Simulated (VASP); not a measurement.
# Li4NCl (R-3m) in VASP: single point with PBEsol

Aim: the single point of Li4NCl with PBEsol.

Everything below comes from runs of VASP 6.6.1. Logs are shortened: lines on timing, memory, paths and dates and some standing lists are left out, and cuts for length are marked.

**1. The structure**

It takes space group R-3m (No. 166, trigonal). The conventional cell has a = 3.621 Å, b = 3.621 Å, c = 19.577 Å, α = 90.00°, β = 90.00°, γ = 120.00°. Li (site symmetry 3m) is surrounded by 1 N at 1.91 Å. Li (site symmetry 3m) has 3 N at 2.10 Å and 3 Li at 2.14 Å as nearest neighbours. Around N (site symmetry -3m) lie 8 Li at 1.91 to 2.10 Å. Cl (site symmetry -3m) has 6 Li at 2.49 Å as nearest neighbours.

The cell comes from a database or a generator and needn't be the stable form of this composition.

**2. Single point, PBEsol**

Contents of INCAR:

```
PREC = Accurate
ENCUT = 520
EDIFF = 1E-7
ISMEAR = 0
SIGMA = 0.1
LREAL = F
LASPH = T
NELM = 100
ALGO = Fast
ISIF = 2
LWAVE = F
LCHARG = F
GGA = PS
NBANDS = 21
```

Contents of KPOINTS:

```
Automatic mesh
0
Gamma
  6 6 6
```

Contents of POSCAR:

```
Li4NCl
1.0
    1.8106431155      1.0453752901      6.5256413526
   -1.8106431155      1.0453752901      6.5256413526
    0.0000000000     -2.0907505803      6.5256413526
Li N Cl
4 1 1
Direct
    0.9025201000      0.9025201000      0.9025201000
    0.0974799000      0.0974799000      0.0974799000
    0.6555454700      0.6555454700      0.6555454700
    0.3444545300      0.3444545300      0.3444545300
    0.0000000000      0.0000000000      0.0000000000
    0.5000000000      0.5000000000      0.5000000000
```

Potentials or basis: VASP PAW PBE potentials, release 64 (Li_sv, N, Cl).

Command:

```console
$ cat potpaw_PBE.64/Li_sv/POTCAR potpaw_PBE.64/N/POTCAR potpaw_PBE.64/Cl/POTCAR > POTCAR
$ mpirun -np 1 vasp_std > vasp.out
```

OUTCAR:

```text
PREC = Accurate
   ENCUT = 520
   EDIFF = 1E-7
   ISMEAR = 0
   LREAL = F
   LASPH = T
   NELM = 100
   ISIF = 2
   GGA = PS

 ion  position               nearest neighbor table
   1  0.903  0.903  0.903-   5 1.91   6 2.49   6 2.49   6 2.49
   2  0.097  0.097  0.097-   5 1.91   6 2.49   6 2.49   6 2.49
   3  0.656  0.656  0.656-   5 2.10   5 2.10   5 2.10   4 2.14   4 2.14   4 2.14
   4  0.344  0.344  0.344-   5 2.10   5 2.10   5 2.10   3 2.14   3 2.14   3 2.14
   5  0.000  0.000  0.000-   1 1.91   2 1.91   3 2.10   4 2.10   3 2.10   3 2.10   4 2.10   4 2.10

   6  0.500  0.500  0.500-   2 2.49   1 2.49   2 2.49   2 2.49   1 2.49   1 2.49

  LATTYP: Found a trigonal (rhomboedric) cell.
 ALAT       =     6.8523888573
 COS(alpha) =     0.8603593986

  Lattice vectors:

 A1 = (   1.8106431155,   1.0453752901,   6.5256413526)
 A2 = (  -1.8106431155,   1.0453752901,   6.5256413526)
 A3 = (   0.0000000000,  -2.0907505803,   6.5256413526)

Analysis of symmetry for initial positions (statically):
=====================================================================
 Subroutine PRICEL returns:
 Original cell was already a primitive cell.

 Routine SETGRP: Setting up the symmetry group for a
 trigonal (rhombohedral) supercell.

 Subroutine GETGRP returns: Found 12 space group operations
 (whereof 12 operations were pure point group operations)
 out of a pool of 12 trial point group operations.

The static configuration has the point symmetry D_3d.

Analysis of symmetry for dynamics (positions and initial velocities):
=====================================================================
 Subroutine PRICEL returns:
 Original cell was already a primitive cell.

 Routine SETGRP: Setting up the symmetry group for a
 trigonal (rhombohedral) supercell.

 Subroutine GETGRP returns: Found 12 space group operations
 (whereof 12 operations were pure point group operations)
 out of a pool of 12 trial point group operations.

The dynamic configuration has the point symmetry D_3d.

 Subroutine INISYM returns: Found 12 space group operations
 (whereof 12 operations are pure point group operations),
 and found     1 'primitive' translations

----------------------------------------------------------------------------------------

                                     Primitive cell

  volume of cell :      74.1105

  direct lattice vectors                    reciprocal lattice vectors
     1.810643116  1.045375290  6.525641353     0.276144976  0.159432376  0.051080548
    -1.810643116  1.045375290  6.525641353    -0.276144976  0.159432376  0.051080548
     0.000000000 -2.090750580  6.525641353     0.000000000 -0.318864753  0.051080548

  length of vectors
     6.852388857  6.852388857  6.852388857     0.322930260  0.322930260  0.322930260

  position of ions in fractional coordinates (direct lattice)
     0.902520100  0.902520100  0.902520100
     0.097479900  0.097479900  0.097479900
     0.655545470  0.655545470  0.655545470
     0.344454530  0.344454530  0.344454530
     0.000000000  0.000000000  0.000000000
     0.500000000  0.500000000  0.500000000

  ion indices of the primitive-cell ions
   primitive index   ion index
                 1           1
                 2           2
                 3           3
                 4           4
                 5           5
                 6           6

----------------------------------------------------------------------------------------

 KPOINTS: Automatic mesh

Automatic generation of k-mesh.
 Grid dimensions read from file:
 generate k-points for:    6    6    6

 Generating k-lattice:

  Cartesian coordinates                     Fractional coordinates (reciprocal lattice)
     0.046024163  0.026572063  0.008513425     0.166666667 -0.000000000  0.000000000
    -0.046024163  0.026572063  0.008513425    -0.000000000  0.166666667  0.000000000
     0.000000000 -0.053144125  0.008513425     0.000000000  0.000000000  0.166666667

  Length of vectors
     0.053821710  0.053821710  0.053821710

  Shift w.r.t. Gamma in fractional coordinates (k-lattice)
     0.000000000  0.000000000  0.000000000

 Subroutine IBZKPT returns following result:
 ===========================================

 Found     32 irreducible k-points:

 Following reciprocal coordinates:
            Coordinates               Weight
  0.000000  0.000000  0.000000      1.000000
  0.166667  0.000000 -0.000000      6.000000
  0.333333  0.000000  0.000000      6.000000
  0.500000  0.000000  0.000000      3.000000
  0.166667  0.166667 -0.000000      6.000000
  0.333333  0.166667  0.000000     12.000000
[... 16 lines left out ...]
  0.500000  0.500000  0.166667      6.000000
 -0.333333  0.500000  0.166667     12.000000
 [... further k-points ...]
   k-points           NKPTS =     32   k-points in BZ     NKDIM =     32   number of bands    NBANDS=     21
   number of dos      NEDOS =    301   number of ions     NIONS =      6
   total plane-waves  NPLWV = 157464
   dimension x,y,z NGX =    54 NGY =   54 NGZ =   54
   dimension x,y,z NGXF=   108 NGYF=  108 NGZF=  108
   ions per type =               4   1   1
   NGX,Y,Z   is equivalent  to a cutoff of  13.10, 13.10, 13.10 a.u.
   NGXF,Y,Z  is equivalent  to a cutoff of  26.20, 26.20, 26.20 a.u.
 SYSTEM =  unknown system
   PREC   = accura    normal or accurate (medium, high low for compatibility)
   ISTART =      0    job   : 0-new  1-cont  2-samecut
   ICHARG =      2    charge: 1-file 2-atom 10-const
   ISPIN  =      1    spin polarized calculation?
   LNONCOLLINEAR =      F non collinear calculations
   LSORBIT =      F    spin-orbit coupling
   LASPH  =      T    aspherical Exc in radial PAW
   ENCUT  =  520.0 eV  38.22 Ry    6.18 a.u.  12.74 12.74 12.74*2*pi/ulx,y,z
   NELM   =    100;   NELMIN=  2; NELMDL= -5     # of ELM steps
   EDIFF  = 0.1E-06   stopping-criterion for ELM
   LREAL  =      F    real-space projection
   EDIFFG = 0.1E-05   stopping-criterion for IOM
   NSW    =      0    number of steps for IOM
   IBRION =     -1    ionic relax: 0-MD 1-quasi-New 2-CG
   NFREE  =      0    steps in history (QN), initial steepest desc. (CG)
   ISIF   =      2    stress and relaxation
   ISYM   =      2    0-nonsym 1-usesym 2-fastsym
   POTIM  = 0.5000    time-step for ionic-motion
   TEBEG  =    0.0;   TEEND  =   0.0 temperature during run
   PSTRESS=    0.0 pullay stress
   NELECT =      24.0000    total number of electrons
   NUPDOWN=      -1.0000    fix difference up-down
   EMIN   =  10.00;   EMAX   =-10.00  energy-range for DOS
   EFERMI =   0.00;   METHOD = LEGACY
   ISMEAR =     0;   SIGMA  =   0.10  broadening in eV -4-tet -1-fermi 0-gaus
   EFERMI_NEDOS =   21; number of points for ismear=-14 and -15
   IALGO  =     68    algorithm
   IMIX   =      4    mixing-type and parameters
     AMIX     =   0.40;   BMIX     =  1.00
     AMIX_MAG =   1.60;   BMIX_MAG =  1.00
  volume/ion in A,a.u.               =      12.35        83.35
  Fermi-wavevector in a.u.,A,eV,Ry     =   1.124222  2.124471 17.196064  1.263875
  Thomas-Fermi vector in A             =   2.260893
   LORBIT       =      0    0 simple, 1 ext, 2 COOP (PROOUT), +10 PAW based schemes
   GGA     = PS    functional components
   LHFCALC =     F    Hartree Fock is set to
   AEXX    =    0.0000 exact exchange contribution
   IVDW    =     0    specifies the selected vdW correction
   LEPSILON=     F    determine dielectric tensor
   LRPA    =     F    only Hartree local field effects (RPA)
 non-spin polarized calculation
 RMM-DIIS sequential band-by-band and
 Gauss-broadening in eV      SIGMA  =   0.10
  energy-cutoff  :      520.00
  volume of cell :       74.11
 maximum number of plane-waves:      2010
 NGX is ok and might be reduce to    54
   NGX = 25   NGY = 25   NGZ = 25

 number of electron      24.0000011 magnetization

 Free energy of the ion-electron system (eV)
  ---------------------------------------------------
  ext. energy  EPLUGINS =         0.00000000
  ---------------------------------------------------
  free energy    TOTEN  =       -23.85425109 eV

  energy without entropy =      -23.85425109  energy(sigma->0) =      -23.85425109

 E-fermi :   3.4940     XC(G=0):  -8.9472

 val. band max:        2.9120435418   @ k =   0.0000   0.0000   0.0000
 cond. band min:       4.6287826316   @ k =   0.5000   0.5000   0.0000
 fundamental gap:      1.7167390898
 Fermi energy:         3.4939742084

 k-point     1 :       0.0000    0.0000    0.0000
  band No.  band energies     occupation
      1     -41.9639      2.00000
      2     -41.9590      2.00000
      3     -40.8571      2.00000
      4     -40.5433      2.00000
      5     -14.1553      2.00000
      6      -8.4799      2.00000
[... 13 lines left out ...]
     20      13.1894      0.00000
     21      14.3666      0.00000

 k-point     2 :       0.1667    0.0000   -0.0000
  band No.  band energies     occupation
      1     -41.9629      2.00000
      2     -41.9587      2.00000
      3     -40.8382      2.00000
      4     -40.5615      2.00000
      5     -14.0602      2.00000
      6      -8.4545      2.00000
[... 13 lines left out ...]
     20      11.8834      0.00000
     21      12.9629      0.00000

 k-point     3 :       0.3333    0.0000    0.0000
  band No.  band energies     occupation
      1     -41.9608      2.00000
      2     -41.9582      2.00000
      3     -40.7898      2.00000
      4     -40.6087      2.00000
      5     -13.8574      2.00000
      6      -8.4032      2.00000
[... 13 lines left out ...]
     20      11.7020      0.00000
     21      13.3844      0.00000

 k-point     4 :       0.5000    0.0000    0.0000
  band No.  band energies     occupation
      1     -41.9597      2.00000
      2     -41.9581      2.00000
      3     -40.7511      2.00000
      4     -40.6467      2.00000
      5     -13.7486      2.00000
      6      -8.3771      2.00000
[... 13 lines left out ...]
     20      13.5906      0.00000
     21      15.2668      0.00000

 k-point     5 :       0.1667    0.1667   -0.0000
  band No.  band energies     occupation
      1     -41.9628      2.00000
      2     -41.9588      2.00000
      3     -40.8383      2.00000
      4     -40.5616      2.00000
      5     -14.0602      2.00000
      6      -8.4555      2.00000
[... 13 lines left out ...]
     20      12.4937      0.00000
     21      12.6251      0.00000

 k-point     6 :       0.3333    0.1667    0.0000
  band No.  band energies     occupation
      1     -41.9613      2.00000
      2     -41.9584      2.00000
      3     -40.8040      2.00000
      4     -40.5948      2.00000
      5     -13.9100      2.00000
      6      -8.4171      2.00000
[... 13 lines left out ...]
     20      12.4457      0.00000
     21      13.2644      0.00000

 k-point     7 :       0.5000    0.1667   -0.0000
  band No.  band energies     occupation
      1     -41.9596      2.00000
      2     -41.9581      2.00000
      3     -40.7511      2.00000
      4     -40.6467      2.00000
      5     -13.7495      2.00000
      6      -8.3775      2.00000
[... 13 lines left out ...]
     20      12.3458      0.00000
     21      13.8666      0.00000
[... 291 lines left out ...]
      1     -41.9609      2.00000
      2     -41.9587      2.00000
      3     -40.8040      2.00000
      4     -40.5948      2.00000
      5     -13.9101      2.00000
      6      -8.4204      2.00000
[... 13 lines left out ...]
     20      12.4354      0.00000
     21      12.6944      0.00000

 k-point    21 :      -0.3333    0.3333    0.1667
  band No.  band energies     occupation
      1     -41.9594      2.00000
      2     -41.9584      2.00000
      3     -40.7511      2.00000
      4     -40.6466      2.00000
      5     -13.7495      2.00000
      6      -8.3781      2.00000
[... 13 lines left out ...]
     20      12.4793      0.00000
     21      13.2300      0.00000

 k-point    22 :      -0.1667    0.3333    0.1667
  band No.  band energies     occupation
      1     -41.9596      2.00000
      2     -41.9581      2.00000
      3     -40.7512      2.00000
      4     -40.6467      2.00000
      5     -13.7495      2.00000
      6      -8.3768      2.00000
[... 13 lines left out ...]
     20      12.4700      0.00000
     21      13.6910      0.00000

 k-point    23 :       0.5000    0.5000    0.1667
  band No.  band energies     occupation
      1     -41.9603      2.00000
      2     -41.9587      2.00000
      3     -40.7898      2.00000
      4     -40.6087      2.00000
      5     -13.8574      2.00000
      6      -8.4063      2.00000
[... 13 lines left out ...]
     20      12.1618      0.00000
     21      12.7271      0.00000

 k-point    24 :      -0.3333    0.5000    0.1667
  band No.  band energies     occupation
      1     -41.9592      2.00000
      2     -41.9585      2.00000
      3     -40.7511      2.00000
      4     -40.6466      2.00000
      5     -13.7496      2.00000
      6      -8.3779      2.00000
[... 13 lines left out ...]
     20      12.2335      0.00000
     21      12.7754      0.00000

 [... further k-points ...]

------------------------ aborting loop because EDIFF is reached ----------------------------------------

  FORCE on cell =-STRESS in cart. coord.  units (eV):
  Direction    XX          YY          ZZ          XY          YZ          ZX
  --------------------------------------------------------------------------------------
  -------------------------------------------------------------------------------------
  Total       -0.0964473     -0.0964473      0.0138256     -0.0000000     -0.0000000      0.0000000
  in kB       -2.0850734     -2.0850734      0.2988928     -0.0000000     -0.0000000      0.0000000
  external PRESSURE =      -1.2904180 kB  Pullay stress =       0.0000000 kB

 VOLUME and BASIS-vectors are now :
 -----------------------------------------------------------------------------
  energy-cutoff  :      520.00
  volume of cell :       74.11
      direct lattice vectors                 reciprocal lattice vectors
     1.810643116  1.045375290  6.525641353     0.276144976  0.159432376  0.051080548
    -1.810643116  1.045375290  6.525641353    -0.276144976  0.159432376  0.051080548
     0.000000000 -2.090750580  6.525641353     0.000000000 -0.318864753  0.051080548

 POSITION                                       TOTAL-FORCE (eV/Angst)
 -----------------------------------------------------------------------------------
      0.00000     -0.00000     17.66857         0.000000     -0.000000      0.031284
      0.00000     -0.00000      1.90836         0.000000      0.000000     -0.031284
      0.00000     -0.00000     12.83356         0.000000      0.000000     -0.024118
      0.00000     -0.00000      6.74336         0.000000     -0.000000      0.024118
      0.00000      0.00000      0.00000        -0.000000      0.000000      0.000000
      0.00000     -0.00000      9.78846         0.000000      0.000000     -0.000000
 -----------------------------------------------------------------------------------
    total drift:                                0.000000      0.000000     -0.000000

  FREE ENERGIE OF THE ION-ELECTRON SYSTEM (eV)
  ---------------------------------------------------
  free  energy   TOTEN  =       -23.8542510935 eV

  energy  without entropy=      -23.8542510935  energy(sigma->0) =      -23.85425109
```

Wall time 7.2 min (1 thread of Intel Xeon Platinum 8375C at 2.90GHz (Ice Lake), shared host); peak memory 0.4 GiB.

Results:

| Property | Result |
| --- | --- |
| Free energy | -23.8543 eV |
| Largest force | 0.031 eV/Å |
| Band gap on the k mesh | 1.72 eV, indirect (least direct gap 1.93 eV) |

Forces in eV/Å, atoms in the order of the input:
```
Li   0.000  0.000  0.031
Li   0.000  0.000 -0.031
Li   0.000  0.000 -0.024
Li   0.000  0.000  0.024
N    0.000  0.000  0.000
Cl   0.000  0.000  0.000
```

Levels at points of the mesh, in eV from the valence-band top:
```
           k point  band 9  band 10  band 11  band 12  band 13  band 14  band 15  band 16
(0.00, 0.00, 0.00)   -4.12    -1.52     0.00     0.00     1.93     4.12     5.72     6.59
(0.50, 0.00, 0.00)   -4.71    -1.98    -1.02    -0.80     3.45     3.59     5.14     6.05
(0.50, 0.50, 0.00)   -4.72    -1.67    -0.95    -0.67     1.72     4.73     4.82     6.24
(0.50, 0.50, 0.50)   -4.12    -2.16    -0.02    -0.02     2.77     4.06     5.31     6.85
```

Caveat: the cutoff is under 1.25 times the usual one of these potentials, so pressure, stress and relaxed cells hold a basis-set (Pulay) error; the PAW data sets were made with another functional, which shifts forces and pressure a little.
